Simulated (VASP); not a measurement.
# La with LDA: from relaxation to properties, part 2 of 4

Aim: relax La, then compute properties on the relaxed cell. The start cell is built, not measured: it takes the structure of COD entry 9010991, Gd (space group 194 there), with all of its atoms replaced by other elements, volume scaled by an estimate. Left out of this account: 1 further run (relaxation: it shows nothing beyond the runs told).

VASP 6.6.1, plane waves and PAW; the level of theory is named at each step.

Still holding for the runs below: The k-mesh is coarse for a metal.

So far. Step 2 (Full relaxation (LDA)): It ends with a largest force of 0.007 eV/Å and a pressure of 0.01 GPa.

## 3. Second relaxation

Level of this step: LDA; plane waves and PAW (La) (VASP).

The basis stayed that of the start cell while the cell moved. A rerun from the cell reached resets it; the error of the finite cutoff stays. The mesh changes with the cell too.

File INCAR:

```
SYSTEM = La
PREC = Accurate
ENCUT = 400
EDIFF = 1E-06
NELM = 100
ISMEAR = 1
SIGMA = 0.2
LREAL = .FALSE.
ALGO = Normal
GGA = CA
LORBIT = 11
LWAVE = .FALSE.
LCHARG = .FALSE.
IBRION = 2
NSW = 60
ISIF = 3
EDIFFG = -0.01
```

File POSCAR:

```
La
1.0
    3.5945689800      0.0000000000      0.0000000000
   -1.7972844900      3.1129880500      0.0000000000
    0.0000000000      0.0000000000      5.7678549100
La
2
Direct
    0.3333333330      0.6666666670      0.2500000000
    0.6666666670      0.3333333330      0.7500000000
```

File KPOINTS:

```
Automatic mesh
0
Gamma
6 6 4
0 0 0
```

Potentials, in the order of the species: La (LDA family, release 64).

The cell reached was symmetrised within 0.01 Å before this step, which raises the operations from 2 to 24, which the run then keeps.

Launch:

```console
$ mpirun -np 1 vasp_std
```

The program printed:

```text
[... set-up lines as in an earlier step ...]
 entering main loop
       N       E                     dE             d eps       ncg     rms          rms(c)
DAV:   1     0.224205160749E+03    0.22421E+03   -0.70981E+03   630   0.172E+03
DAV:   2     0.209203346952E+02   -0.20328E+03   -0.20183E+03   966   0.349E+02
DAV:   3    -0.720165017406E+01   -0.28122E+02   -0.27795E+02  1100   0.146E+02
DAV:   4    -0.108259031264E+02   -0.36243E+01   -0.35563E+01  1253   0.435E+01
DAV:   5    -0.111231043919E+02   -0.29720E+00   -0.29547E+00  1044   0.120E+01    0.399E+00
DAV:   6    -0.111010790037E+02    0.22025E-01   -0.44044E-01  1260   0.549E+00    0.204E+00
DAV:   7    -0.110740737653E+02    0.27005E-01   -0.43000E-02  1172   0.154E+00    0.548E-01
DAV:   8    -0.110720771205E+02    0.19966E-02   -0.49546E-03  1260   0.532E-01    0.853E-02
DAV:   9    -0.110721724862E+02   -0.95366E-04   -0.58241E-04  1244   0.197E-01    0.399E-02
DAV:  10    -0.110721821258E+02   -0.96395E-05   -0.41415E-05  1204   0.436E-02    0.328E-02
DAV:  11    -0.110721842625E+02   -0.21367E-05   -0.11038E-05   948   0.412E-02    0.896E-03
DAV:  12    -0.110721844404E+02   -0.17793E-06   -0.88198E-07   756   0.231E-02
   1 F= -.11072184E+02 E0= -.11072240E+02  d E =-.110722E+02
 curvature:   0.00 expect dE= 0.000E+00 dE for cont linesearch  0.000E+00
 trial: gam= 0.00000 g(F)=  0.338E-45 g(S)=  0.296E-02 ort = 0.000E+00 (trialstep = 0.100E+01)
 search vector abs. value=  0.296E-02
 bond charge predicted
       N       E                     dE             d eps       ncg     rms          rms(c)
DAV:   1    -0.110858448935E+02   -0.13661E-01   -0.74037E-01  1117   0.193E+01    0.476E-01
DAV:   2    -0.110771659453E+02    0.86789E-02   -0.23880E-02  1144   0.178E+00    0.236E-01
DAV:   3    -0.110746330569E+02    0.25329E-02   -0.13146E-02  1204   0.132E+00    0.582E-02
DAV:   4    -0.110746279226E+02    0.51343E-05   -0.60221E-04  1116   0.268E-01    0.318E-02
DAV:   5    -0.110746337245E+02   -0.58019E-05   -0.39567E-05  1220   0.698E-02    0.853E-03
DAV:   6    -0.110746330130E+02    0.71150E-06   -0.53477E-06   828   0.314E-02
   2 F= -.11074633E+02 E0= -.11074765E+02  d E =-.244857E-02
[...]
3 F= -.11076273E+02 E0= -.11076518E+02  d E =-.408853E-02
 curvature:  -1.33 expect dE=-0.768E-04 dE for cont linesearch -0.768E-04
 ZBRENT: extrapolating
 opt :   2.7980  next Energy=   -11.076354 (dE=-0.417E-02)
 bond charge predicted
       N       E                     dE             d eps       ncg     rms          rms(c)
DAV:   1    -0.110781286526E+02   -0.18557E-02   -0.11468E-01  1046   0.756E+00    0.189E-01
DAV:   2    -0.110767570276E+02    0.13716E-02   -0.39395E-03  1085   0.703E-01    0.936E-02
DAV:   3    -0.110763562035E+02    0.40082E-03   -0.21182E-03  1204   0.528E-01    0.236E-02
DAV:   4    -0.110763551796E+02    0.10239E-05   -0.92258E-05  1125   0.104E-01    0.137E-02
DAV:   5    -0.110763558726E+02   -0.69306E-06   -0.59226E-06   844   0.258E-02
   4 F= -.11076356E+02 E0= -.11076632E+02  d E =-.417143E-02
 curvature:  -1.40 expect dE=-0.156E-04 dE for cont linesearch -0.128E-04
 trial: gam= 0.00000 g(F)=  0.248E-44 g(S)=  0.111E-04 ort =-0.165E-03 (trialstep = 0.136E+01)
 search vector abs. value=  0.111E-04
 reached required accuracy - stopping structural energy minimisation
```

The job ended after 34 s (1 MPI rank of Intel Xeon Platinum 8488C (Sapphire Rapids), shared host; peak memory 0.16 GiB).

From OUTCAR (step 3):

```text
  LATTYP: Found a hexagonal cell.
 ALAT       =     3.5945689800
 C/A-ratio  =     1.6046026497

 Subroutine GETGRP returns: Found 24 space group operations
 (whereof 12 operations were pure point group operations)

The static configuration has the point symmetry D_3d.
 The point group associated with its full space group is D_6h.

 Found     21 irreducible k-points:

   k-points           NKPTS =     21   k-points in BZ     NKDIM =     21   number of bands    NBANDS=     15

   dimension x,y,z NGX =    24 NGY =   24 NGZ =   40
   dimension x,y,z NGXF=    48 NGYF=   48 NGZF=   80

   ENCUT  =  400.0 eV  29.40 Ry    5.42 a.u.   5.86  5.86  9.41*2*pi/ulx,y,z

   NELECT =      22.0000    total number of electrons

 E-fermi :   9.0908

 k-point     1 :       0.0000    0.0000    0.0000
  band No.  band energies     occupation
    ...
      6      -6.0530      2.00000
      7      -6.0384      2.00000
      8      -6.0384      2.00000
      9       6.1510      2.00000
     10       7.2660      2.00000
     11      10.1383     -0.00000
     12      10.5885     -0.00000
     13      10.5885     -0.00000
     14      10.7038     -0.00000
     15      10.7844     -0.00000

 k-point     2 :       0.1667   -0.0000    0.0000
  band No.  band energies     occupation
    ...
      6      -6.4315      2.00000
      7      -6.1174      2.00000
      8      -6.1032      2.00000
      9       6.9723      2.00000
     10       7.9444      2.00000
     11       9.3568     -0.06795
     12       9.9773     -0.00000
     13      10.1843     -0.00000
     14      10.5631     -0.00000
     15      10.8197     -0.00000

  Total        0.0143147      0.0143147     -0.0071345      0.0000000      0.0000000      0.0000000
  in kB        0.3580973      0.3580973     -0.1784755      0.0000000      0.0000000      0.0000000
  external PRESSURE =       0.1792397 kB  Pullay stress =       0.0000000 kB

  energy-cutoff  :      400.00
  volume of cell :       64.05
      direct lattice vectors                 reciprocal lattice vectors
     3.551547531  0.000000000  0.000000000     0.281567399  0.162563014 -0.000000000
    -1.775773766  3.075730383 -0.000000000     0.000000000  0.325126027 -0.000000000
     0.000000000  0.000000000  5.863098331     0.000000000  0.000000000  0.170558286

 POSITION                                       TOTAL-FORCE (eV/Angst)
 -----------------------------------------------------------------------------------
     -0.00000      2.05049      1.46577         0.000000     -0.000000      0.000000
      1.77577      1.02524      4.39732        -0.000000      0.000000      0.000000
 -----------------------------------------------------------------------------------
    total drift:                               -0.000001      0.000000     -0.000000

  FREE ENERGIE OF THE ION-ELECTRON SYSTEM (eV)
  ---------------------------------------------------
  free  energy   TOTEN  =       -11.0763558726 eV

  energy  without entropy=      -11.0771845599  energy(sigma->0) =      -11.07663210

 total charge
# of ion       s       p       d       f       tot
--------------------------------------------------
    1        2.091   5.517   1.018   0.128   8.754
    2        2.091   5.517   1.018   0.128   8.754
--------------------------------------------------
tot          4.181  11.033   2.036   0.257  17.507

[... 1 part as in an earlier step ...]

[... 7 further parts left out ...]
```

The run keeps the 24 symmetry operations of its start, so it cannot find a distortion of lower symmetry.

The steps of the relaxation:

```csv
step,energy less that of the first step (eV),largest force (eV/Å),pressure (GPa),volume (Å³)
1,0.0000,0.0000,-0.09,64.54
2,-0.0024,0.0000,-0.06,64.37
3,-0.0041,0.0000,-0.01,64.12
4,-0.0042,0.0000,0.02,64.05
```

```csv
"conventional cell, symmetrised",before,after,change
a (Å),3.595,3.552,-1.2 %
b (Å),3.595,3.552,-1.2 %
c (Å),5.768,5.863,+1.7 %
volume (Å³/atom),32.27,32.02,-0.8 %
```

The relaxed structure:

```xyz
2
Lattice="3.5515 0.0000 0.0000 -1.7758 3.0757 0.0000 0.0000 0.0000 5.8631" Properties=species:S:1:pos:R:3 pbc="T T T"
La    0.0000    2.0505    1.4658
La    1.7758    1.0252    4.3973
```

Numbers from this step:

* irreducible k-points: 21
* symmetry operations: 24
* free energy (TOTEN): -11.08 eV
* energy at zero smearing: -11.08 eV
* Fermi energy: 9.091 eV
* pressure: 0.01792 GPa
* SCF cycles over all ionic steps: 30

It ends with forces that vanish by symmetry and a pressure of 0.02 GPa.

## 4. Density, ELF and potential (LDA)

The relaxed cell gets a fresh self-consistent run, on a basis set for its own volume, to fix the density and to check the remaining stress.

INCAR, as its differences from that of step 3:

```diff
@@ -12,6 +12,5 @@
 LWAVE = .FALSE.
-LCHARG = .FALSE.
-IBRION = 2
-NSW = 60
-ISIF = 3
-EDIFFG = -0.01
+LCHARG = .TRUE.
+ISIF = 2
+LELF = .TRUE.
+LVHAR = .TRUE.
```

File POSCAR:

```
La
1.0
    3.5515475315      0.0000000000      0.0000000000
   -1.7757737657      3.0757303828      0.0000000000
    0.0000000000      0.0000000000      5.8630983306
La
2
Direct
    0.3333333330      0.6666666670      0.2500000000
    0.6666666670      0.3333333330      0.7500000000
```

KPOINTS is that of step 3.

Launch:

```console
$ mpirun -np 1 vasp_std
```

The program printed:

```text
[... set-up lines as in an earlier step ...]
 entering main loop
       N       E                     dE             d eps       ncg     rms          rms(c)
DAV:   1     0.225297250144E+03    0.22530E+03   -0.71141E+03   630   0.172E+03
DAV:   2     0.204721452978E+02   -0.20483E+03   -0.20353E+03   964   0.356E+02
DAV:   3    -0.735357385557E+01   -0.27826E+02   -0.27392E+02  1084   0.142E+02
DAV:   4    -0.108386064793E+02   -0.34850E+01   -0.34573E+01  1260   0.440E+01
DAV:   5    -0.111286260586E+02   -0.29002E+00   -0.28687E+00  1028   0.118E+01    0.404E+00
DAV:   6    -0.111055708916E+02    0.23055E-01   -0.43584E-01  1260   0.531E+00    0.208E+00
DAV:   7    -0.110781870531E+02    0.27384E-01   -0.42589E-02  1188   0.156E+00    0.551E-01
DAV:   8    -0.110761606026E+02    0.20265E-02   -0.50345E-03  1260   0.567E-01    0.934E-02
DAV:   9    -0.110762699517E+02   -0.10935E-03   -0.55679E-04  1220   0.177E-01    0.388E-02
DAV:  10    -0.110762796992E+02   -0.97474E-05   -0.44119E-05  1236   0.467E-02    0.302E-02
DAV:  11    -0.110762809163E+02   -0.12171E-05   -0.77926E-06   852   0.347E-02    0.103E-02
DAV:  12    -0.110762810853E+02   -0.16895E-06   -0.99287E-07   756   0.264E-02
   1 F= -.11076281E+02 E0= -.11076555E+02  d E =0.822115E-03
```

The job ended after 19 s (1 MPI rank; peak memory 0.14 GiB).

OUTCAR, selected parts (step 4):

```text
  LATTYP: Found a hexagonal cell.
 ALAT       =     3.5515475315
 C/A-ratio  =     1.6508573456

 Found     21 irreducible k-points:

   ENCUT  =  400.0 eV  29.40 Ry    5.42 a.u.   5.79  5.79  9.56*2*pi/ulx,y,z

   NELECT =      22.0000    total number of electrons

 E-fermi :   9.0909

 k-point     1 :       0.0000    0.0000    0.0000
  band No.  band energies     occupation
    ...
      6      -6.0523      2.00000
      7      -6.0382      2.00000
      8      -6.0382      2.00000
      9       6.1509      2.00000
     10       7.2659      2.00000
     11      10.1386     -0.00000
     12      10.5886     -0.00000
     13      10.5886     -0.00000
     14      10.7049     -0.00000
     15      10.7853     -0.00000

 k-point     2 :       0.1667    0.0000    0.0000
  band No.  band energies     occupation
    ...
      6      -6.4313      2.00000
      7      -6.1167      2.00000
      8      -6.1030      2.00000
      9       6.9722      2.00000
     10       7.9443      2.00000
     11       9.3569     -0.06797
     12       9.9777     -0.00000
     13      10.1844     -0.00000
     14      10.5638     -0.00000
     15      10.8644     -0.00000

  Total        0.0047847      0.0047847     -0.0036169      0.0000000      0.0000000      0.0000000
  in kB        0.1196939      0.1196939     -0.0904792      0.0000000      0.0000000      0.0000000
  external PRESSURE =       0.0496362 kB  Pullay stress =       0.0000000 kB

  energy-cutoff  :      400.00
  volume of cell :       64.05
      direct lattice vectors                 reciprocal lattice vectors
     3.551547531  0.000000000  0.000000000     0.281567399  0.162563014  0.000000000
    -1.775773766  3.075730383  0.000000000     0.000000000  0.325126027  0.000000000
     0.000000000  0.000000000  5.863098331     0.000000000  0.000000000  0.170558286

 POSITION                                       TOTAL-FORCE (eV/Angst)
 -----------------------------------------------------------------------------------
     -0.00000      2.05049      1.46577        -0.000000      0.000000      0.000000
      1.77577      1.02524      4.39732         0.000000     -0.000000      0.000000
 -----------------------------------------------------------------------------------
    total drift:                               -0.000001      0.000000     -0.000000

  FREE ENERGIE OF THE ION-ELECTRON SYSTEM (eV)
  ---------------------------------------------------
  free  energy   TOTEN  =       -11.0762810853 eV

  energy  without entropy=      -11.0771032001  energy(sigma->0) =      -11.07655512

 total charge
# of ion       s       p       d       f       tot
--------------------------------------------------
    1        2.091   5.517   1.018   0.128   8.754
    2        2.091   5.517   1.018   0.128   8.754
--------------------------------------------------
tot          4.181  11.033   2.036   0.256  17.507

[... 4 parts as in an earlier step ...]

[... 7 further parts left out ...]
```

Numbers from this step:

| Quantity | Value |
| --- | --- |
| SCF cycles | 12 |
| pressure | 0.004964 GPa |

Valence electrons inside each PAW sphere by angular momentum. Sphere charges, by row:

```csv
atom,s (e),p (e),d (e),f (e),tot (e)
La1,2.091,5.517,1.018,0.128,8.754
La2,2.091,5.517,1.018,0.128,8.754
```

Electrostatic potential energy in the ac plane at fractional y = 0.333, with atoms of La within 0.2 Å of it. With pseudopotentials it is smooth inside the atoms' cores, unlike the true potential.

Values in eV, 23 rows by 14 columns, each cell a mean:
```
  0   1   1   1   1  -1  -2  -5  -7  -8  -8  -6  -3  -1
 -1   1   1   1   0  -3  -6 -13 -19 -23 -21 -15  -9  -4
 -3   0   1   0  -2  -6 -13 -29 -45 -53 -50 -35 -20  -9
 -6  -2   0  -1  -4 -11 -25 -57 -80 -90 -86 -67 -39 -17
 -8  -3  -1  -2  -5 -15 -37 -77 -94 -94 -94 -86 -55 -24
 -8  -3  -1  -2  -6 -16 -41 -81 -94 -94 -94 -88 -60 -27
 -7  -2  -1  -1  -5 -14 -34 -73 -92 -94 -93 -83 -51 -22
 -5  -1   0   0  -3  -9 -21 -48 -71 -82 -78 -57 -33 -15
 -2   0   1   0  -1  -5 -12 -25 -38 -45 -42 -30 -17  -8
 -1   1   1   1   0  -2  -5 -10 -15 -18 -17 -12  -7  -4
  1   1   1   1   1   0  -1  -3  -4  -5  -5  -4  -2  -1
  0   1   1   1   1   0   0   0  -1  -1  -1  -1   0   0
  0  -1  -1  -1  -1   0   0   1   1   1   1   1   1   0
 -3  -4  -5  -4  -3  -2   0   1   1   2   1   1   0  -1
 -6  -8  -9  -9  -6  -4  -2   0   1   1   1   1  -1  -3
 -8 -12 -14 -13 -10  -6  -3   0   1   1   1   0  -2  -4
-10 -15 -17 -16 -12  -8  -4  -1   1   1   1   0  -2  -5
-10 -14 -17 -16 -12  -7  -4  -1   1   1   1   0  -2  -5
 -8 -11 -13 -12  -9  -6  -3   0   1   1   1   0  -1  -4
 -5  -7  -8  -7  -6  -3  -1   0   1   2   1   1   0  -2
 -2  -3  -3  -3  -2  -1   0   1   1   1   1   1   0  -1
  0  -1  -1  -1   0   0   0   1   1   1   1   1   0   0
  1   1   1   1   1   0   0  -1  -1  -2  -1  -1   0   0
```
Columns run along a (3.6 Å; values clipped at the 3rd and 97th percentile), rows up along c (5.9 Å). Atoms in or near the plane, at fractional coordinates: La at (0.67, 0.75).

ELF in the ac plane at fractional y = 0.333, with atoms of La within 0.2 Å of it. It is the smooth field of the valence electrons, not physical close to the nuclei.

Values, 23 rows by 14 columns, each cell a mean:
```
0.18 0.23 0.27 0.25 0.20 0.17 0.20 0.30 0.41 0.47 0.44 0.34 0.24 0.17
0.18 0.21 0.26 0.23 0.19 0.21 0.35 0.57 0.69 0.74 0.72 0.62 0.45 0.27
0.22 0.18 0.20 0.19 0.20 0.34 0.58 0.77 0.83 0.84 0.83 0.80 0.69 0.46
0.32 0.17 0.15 0.16 0.25 0.51 0.76 0.84 0.81 0.77 0.79 0.83 0.81 0.66
0.40 0.18 0.13 0.14 0.29 0.61 0.81 0.82 0.70 0.58 0.64 0.79 0.84 0.75
0.42 0.18 0.12 0.14 0.31 0.63 0.82 0.81 0.65 0.49 0.56 0.76 0.84 0.77
0.38 0.18 0.13 0.15 0.28 0.59 0.80 0.83 0.73 0.63 0.68 0.80 0.83 0.74
0.29 0.17 0.17 0.17 0.23 0.46 0.72 0.83 0.83 0.81 0.82 0.83 0.79 0.61
0.21 0.19 0.22 0.20 0.19 0.30 0.53 0.74 0.81 0.83 0.82 0.78 0.64 0.41
0.18 0.22 0.27 0.24 0.19 0.19 0.29 0.50 0.63 0.69 0.67 0.56 0.38 0.23
0.18 0.23 0.26 0.25 0.20 0.17 0.17 0.24 0.32 0.37 0.35 0.27 0.20 0.16
0.18 0.20 0.21 0.20 0.19 0.17 0.18 0.21 0.25 0.27 0.26 0.23 0.19 0.17
0.17 0.19 0.20 0.19 0.18 0.17 0.19 0.26 0.32 0.35 0.34 0.28 0.22 0.18
0.21 0.27 0.30 0.29 0.23 0.19 0.19 0.28 0.38 0.45 0.42 0.32 0.22 0.19
0.32 0.43 0.49 0.47 0.36 0.25 0.20 0.25 0.35 0.43 0.40 0.28 0.21 0.21
0.43 0.58 0.64 0.62 0.49 0.33 0.22 0.22 0.31 0.38 0.35 0.25 0.21 0.26
0.51 0.65 0.71 0.69 0.57 0.39 0.24 0.21 0.28 0.35 0.32 0.23 0.21 0.29
0.49 0.64 0.70 0.68 0.56 0.38 0.23 0.21 0.28 0.35 0.32 0.23 0.21 0.29
0.41 0.55 0.62 0.59 0.47 0.31 0.22 0.23 0.32 0.39 0.36 0.25 0.21 0.25
0.28 0.38 0.44 0.42 0.32 0.23 0.20 0.26 0.37 0.44 0.41 0.29 0.21 0.20
0.19 0.23 0.25 0.24 0.20 0.18 0.20 0.28 0.38 0.43 0.41 0.32 0.23 0.18
0.17 0.18 0.19 0.19 0.18 0.17 0.19 0.25 0.30 0.32 0.31 0.27 0.21 0.18
0.18 0.20 0.22 0.21 0.19 0.17 0.17 0.20 0.24 0.27 0.26 0.22 0.18 0.17
```
Columns run along a (3.6 Å), rows up along c (5.9 Å). Atoms in or near the plane, at fractional coordinates: La at (0.67, 0.75).

Valence density in the ac plane at fractional y = 0.333, with atoms of La within 0.2 Å of it. It is the smooth field of the valence electrons, not physical close to the nuclei.

Ten even steps from '0' (0.1 e/Å³) to '9' (1.6 e/Å³), each cell a mean:
```
00000001111100
00000012454310
00000126898641
10000259999973
10001379745985
10001379613895
10000369856984
00000148999963
00000125787631
00000012343210
00000000011000
00000000000000
00000000000000
00000000000000
11111000000000
12322100000000
23332100000001
23332100000000
12221100000000
01111000000000
00000000000000
00000000000000
00000000000000
```
Columns run along a (3.6 Å), rows up along c (5.9 Å). Atoms in or near the plane, at fractional coordinates: La at (0.67, 0.75).

In this run the pressure is 0.00 GPa, small enough to go on.

(Part 2 of 4 ends here.)

[Lines on the potential files, build, host, timing and source positions are cut from VASP's logs without a mark.]

[Logs are printed without paths, hosts, clocks, repeated set-up lines and the standing remarks that a program may print on its own settings, such as how far it seeks lower states.]

[Hosts, paths, dates, database ids (printed as entryN), source tags and the programs' standing remarks are cut or masked in the printed files.]

[A measured line is paired with the nearest computed mode of its activity, which favours agreement.]

[In band tables of VASP the shares of atoms and orbitals are scaled to a sum of 1 inside the atoms' spheres.]
